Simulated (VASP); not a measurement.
# BaAs2Rh2 (I4/mmm) in VASP: single point with PBEsol

Aim: the single point of BaAs2Rh2 with PBEsol.

Program: VASP 6.6.1. These are calculated values, not measurements. Logs are shortened: lines on timing, memory, paths and dates and some standing lists are left out, and cuts for length are marked.

**1. The cell of the first run**

The structure is tetragonal, space group I4/mmm (No. 139). The conventional cell has a = 4.017 Å, b = 4.017 Å, c = 12.791 Å, α = 90.00°, β = 90.00°, γ = 90.00°. Ba (site symmetry 4/mmm) has 10 As at 3.37 to 4.57 Å and 8 Rh at 3.78 Å and 4 Ba at 4.02 Å within 4.6 Å. As (site symmetry 4mm) has 4 Rh at 2.44 Å within 3.2 Å. Within 3.2 Å of Rh (site symmetry -4m2) lie 4 As at 2.44 Å and 4 Rh at 2.84 Å.

**2. Single point, PBEsol**

INCAR

```
PREC     = Accurate       # precision mode
ENCUT    = 520            # plane-wave cutoff, eV
EDIFF    = 1E-6           # SCF threshold, eV
ISMEAR   = 0              # smearing method
SIGMA    = 0.1            # smearing width, eV
LREAL    = False          # projectors in reciprocal space
LASPH    = True           # aspherical terms in the spheres
NELM     = 80             # most SCF steps
ALGO     = Fast           # electronic algorithm
ISIF     = 2              # what is computed and relaxed
LWAVE    = False          # write WAVECAR
LCHARG   = False          # write CHGCAR
GGA      = PS             # functional
NBANDS   = 33             # bands
```

KPOINTS

```
Automatic mesh
0
Gamma
  12 12 12
```

POSCAR

```
BaAs2Rh2
1.0
   -2.0086362684      2.0086362684      6.3953614735
    2.0086362684     -2.0086362684      6.3953614735
    2.0086362684      2.0086362684     -6.3953614735
Ba As Rh
1 2 2
Direct
    0.0000000000      0.0000000000      0.0000000000
    0.3576706152      0.3576706152      0.0000000000
    0.6423293848      0.6423293848      0.0000000000
    0.7500000000      0.2500000000      0.5000000000
    0.2500000000      0.7500000000      0.5000000000
```

Potentials or basis: VASP PAW PBE potentials, release 64 (Ba_sv, As, Rh_pv).

The run is started by

```bash
> cat potpaw_PBE.64/Ba_sv/POTCAR potpaw_PBE.64/As/POTCAR potpaw_PBE.64/Rh_pv/POTCAR > POTCAR
> mpirun -np 1 vasp_std > vasp.out
```

OUTCAR:

```text
PREC = Accurate
   ENCUT = 520
   EDIFF = 1E-6
   ISMEAR = 0
   LREAL = False
   LASPH = True
   NELM = 80
   ISIF = 2
   GGA = PS

 ion  position               nearest neighbor table
   1  0.000  0.000  0.000-   3 3.37   2 3.37   3 3.37   2 3.37   3 3.37   2 3.37   2 3.37   3 3.37
                             5 3.78   4 3.78   5 3.78   4 3.78   4 3.78   4 3.78   5 3.78   5 3.78
   2  0.358  0.358  0.000-   5 2.44   4 2.44   4 2.44   5 2.44   1 3.37   1 3.37   1 3.37   1 3.37

   3  0.642  0.642  0.000-   5 2.44   4 2.44   4 2.44   5 2.44   1 3.37   1 3.37   1 3.37   1 3.37

   4  0.750  0.250  0.500-   2 2.44   3 2.44   2 2.44   3 2.44   5 2.84   5 2.84   5 2.84   5 2.84
                             1 3.78   1 3.78   1 3.78   1 3.78
   5  0.250  0.750  0.500-   2 2.44   3 2.44   2 2.44   3 2.44   4 2.84   4 2.84   4 2.84   4 2.84
                             1 3.78   1 3.78   1 3.78   1 3.78

  LATTYP: Found a body centered tetragonal cell.
 ALAT       =     4.0172725368
 C/A-ratio  =     3.1839320907

  Lattice vectors:

 A1 = (  -2.0086362684,   2.0086362684,   6.3953614735)
 A2 = (   2.0086362684,  -2.0086362684,   6.3953614735)
 A3 = (   2.0086362684,   2.0086362684,  -6.3953614735)

Analysis of symmetry for initial positions (statically):
=====================================================================
 Subroutine PRICEL returns:
 Original cell was already a primitive cell.

 Routine SETGRP: Setting up the symmetry group for a
 body centered tetragonal supercell.

 Subroutine GETGRP returns: Found 16 space group operations
 (whereof 16 operations were pure point group operations)
 out of a pool of 16 trial point group operations.

The static configuration has the point symmetry D_4h.

Analysis of symmetry for dynamics (positions and initial velocities):
=====================================================================
 Subroutine PRICEL returns:
 Original cell was already a primitive cell.

 Routine SETGRP: Setting up the symmetry group for a
 body centered tetragonal supercell.

 Subroutine GETGRP returns: Found 16 space group operations
 (whereof 16 operations were pure point group operations)
 out of a pool of 16 trial point group operations.

The dynamic configuration has the point symmetry D_4h.

 Subroutine INISYM returns: Found 16 space group operations
 (whereof 16 operations are pure point group operations),
[... 102 lines left out ...]
   EDIFF  = 0.1E-05   stopping-criterion for ELM
   LREAL  =      F    real-space projection
   EDIFFG = 0.1E-04   stopping-criterion for IOM
   NSW    =      0    number of steps for IOM
   IBRION =     -1    ionic relax: 0-MD 1-quasi-New 2-CG
   NFREE  =      0    steps in history (QN), initial steepest desc. (CG)
   ISIF   =      2    stress and relaxation
   ISYM   =      2    0-nonsym 1-usesym 2-fastsym
   POTIM  = 0.5000    time-step for ionic-motion
   TEBEG  =    0.0;   TEEND  =   0.0 temperature during run
   PSTRESS=    0.0 pullay stress
   NELECT =      50.0000    total number of electrons
   NUPDOWN=      -1.0000    fix difference up-down
   EMIN   =  10.00;   EMAX   =-10.00  energy-range for DOS
   EFERMI =   0.00;   METHOD = LEGACY
   ISMEAR =     0;   SIGMA  =   0.10  broadening in eV -4-tet -1-fermi 0-gaus
   EFERMI_NEDOS =   21; number of points for ismear=-14 and -15
   IALGO  =     68    algorithm
   IMIX   =      4    mixing-type and parameters
     AMIX     =   0.40;   BMIX     =  1.00
     AMIX_MAG =   1.60;   BMIX_MAG =  1.00
  volume/ion in A,a.u.               =      20.64       139.30
  Fermi-wavevector in a.u.,A,eV,Ry     =   1.285747  2.429710 22.492417  1.653146
  Thomas-Fermi vector in A             =   2.417863
   LORBIT       =      0    0 simple, 1 ext, 2 COOP (PROOUT), +10 PAW based schemes
   GGA     = PS    functional components
   LHFCALC =     F    Hartree Fock is set to
   AEXX    =    0.0000 exact exchange contribution
   IVDW    =     0    specifies the selected vdW correction
   LEPSILON=     F    determine dielectric tensor
   LRPA    =     F    only Hartree local field effects (RPA)
 non-spin polarized calculation
 RMM-DIIS sequential band-by-band and
 Gauss-broadening in eV      SIGMA  =   0.10
  energy-cutoff  :      520.00
  volume of cell :      103.21
 maximum number of plane-waves:      2824
 NGX is ok and might be reduce to    54
   NGX = 27   NGY = 27   NGZ = 27

 number of electron      49.9999998 magnetization

 Free energy of the ion-electron system (eV)
  ---------------------------------------------------
  ext. energy  EPLUGINS =         0.00000000
  ---------------------------------------------------
  free energy    TOTEN  =       -32.77251730 eV

  energy without entropy =      -32.75771299  energy(sigma->0) =      -32.76511515

 E-fermi :   6.8645     XC(G=0): -11.1067

 val. band max:        6.8618815009   @ k =  -0.0833  -0.4167   0.0833
 cond. band min:       6.8678871914   @ k =  -0.4167   0.2500   0.0000
 fundamental gap:      0.0060056905
 Fermi energy:         6.8644866650

 k-point     1 :       0.0000    0.0000    0.0000
  band No.  band energies     occupation
      1     -40.0891      2.00000
      2     -40.0891      2.00000
      3     -39.8796      2.00000
      4     -39.8796      2.00000
      5     -39.8740      2.00000
      6     -39.8219      2.00000
[... 853 lines left out ...]
     32      11.3927      0.00000
     33      12.0336      0.00000

 [... further k-points ...]

------------------------ aborting loop because EDIFF is reached ----------------------------------------

  FORCE on cell =-STRESS in cart. coord.  units (eV):
  Direction    XX          YY          ZZ          XY          YZ          ZX
  --------------------------------------------------------------------------------------
  -------------------------------------------------------------------------------------
  Total        0.4841750      0.4841750      0.4101709      0.0000000     -0.0000000      0.0000000
  in kB        7.5159733      7.5159733      6.3671889      0.0000000     -0.0000000      0.0000000
  external PRESSURE =       7.1330452 kB  Pullay stress =       0.0000000 kB

 VOLUME and BASIS-vectors are now :
 -----------------------------------------------------------------------------
  energy-cutoff  :      520.00
  volume of cell :      103.21
      direct lattice vectors                 reciprocal lattice vectors
    -2.008636268  2.008636268  6.395361474     0.000000000  0.248925108  0.078181664
     2.008636268 -2.008636268  6.395361474     0.248925108  0.000000000  0.078181664
     2.008636268  2.008636268 -6.395361474     0.248925108  0.248925108  0.000000000

 POSITION                                       TOTAL-FORCE (eV/Angst)
 -----------------------------------------------------------------------------------
      0.00000      0.00000      0.00000        -0.000000     -0.000000     -0.000000
      0.00000      0.00000      4.57487        -0.000000     -0.000000     -0.003320
      0.00000      0.00000      8.21586         0.000000      0.000000      0.003320
      0.00000      2.00864      3.19768        -0.000000     -0.000000     -0.000000
      2.00864      0.00000      3.19768        -0.000000     -0.000000     -0.000000
 -----------------------------------------------------------------------------------
    total drift:                               -0.000000      0.000000      0.000000

  FREE ENERGIE OF THE ION-ELECTRON SYSTEM (eV)
  ---------------------------------------------------
  free  energy   TOTEN  =       -32.7725173033 eV

  energy  without entropy=      -32.7577129919  energy(sigma->0) =      -32.76511515
```

stdout:

```text
POSCAR found type information on POSCAR BaAsRh
 POSCAR found :  3 types and       5 ions
 scaLAPACK will be used
 -----------------------------------------------------------------------------
|                                                                             |
|                                                                             |
|     You enforced a specific xc type in the INCAR file but a different       |
|     I HOPE YOU KNOW WHAT YOU ARE DOING!                                     |
|                                                                             |
 -----------------------------------------------------------------------------

 LDA part: xc-table for (Slater+PW92), standard interpolation
 POSCAR, INCAR and KPOINTS ok, starting setup
 FFT: planning ... GRIDC
 FFT: planning ... GRID_SOFT
 FFT: planning ... GRID
 WAVECAR not read
 entering main loop
WARNING in EDDRMM: call to ZHEGV failed, returncode =   8  4     32
WARNING in EDDRMM: call to ZHEGV failed, returncode =   6  3     29
```

Wall time 29 min (1 thread of Intel Xeon Platinum 8259CL at 2.50GHz (Skylake/Cascade Lake), shared host); peak memory 0.78 GiB.

Results:

```
Free energy            : -32.7725 eV
Pressure               : 0.7 GPa
Largest force          : 0.003 eV/Å
Band gap on the k mesh : zero (bands 25 and 26 overlap by 2.11 eV)
```

Forces in eV/Å, atoms in the order of the input:
```
Ba   0.000  0.000  0.000
As   0.000  0.000 -0.003
As   0.000  0.000  0.003
Rh   0.000  0.000  0.000
Rh   0.000  0.000  0.000
```

Levels at points of the mesh, in eV from the Fermi level:
| k point | band 23 | band 24 | band 25 | band 26 | band 27 | band 28 |
| --- | --- | --- | --- | --- | --- | --- |
| (0.00, 0.00, 0.00) | -0.92 | -0.92 | -0.08 | 0.08 | 2.07 | 2.09 |
| (0.50, 0.00, 0.00) | -2.42 | -2.20 | 0.26 | 0.42 | 0.82 | 1.76 |
| (0.50, 0.50, 0.00) | -1.79 | -1.79 | -1.79 | -1.32 | 0.25 | 0.46 |
| (0.50, 0.50, 0.50) | -0.71 | -0.54 | -0.54 | -0.08 | 0.81 | 2.04 |

Caveat: the PAW data sets were made with another functional, which shifts forces and pressure a little; spin-orbit coupling is left out, which moves the levels of the heavy elements.
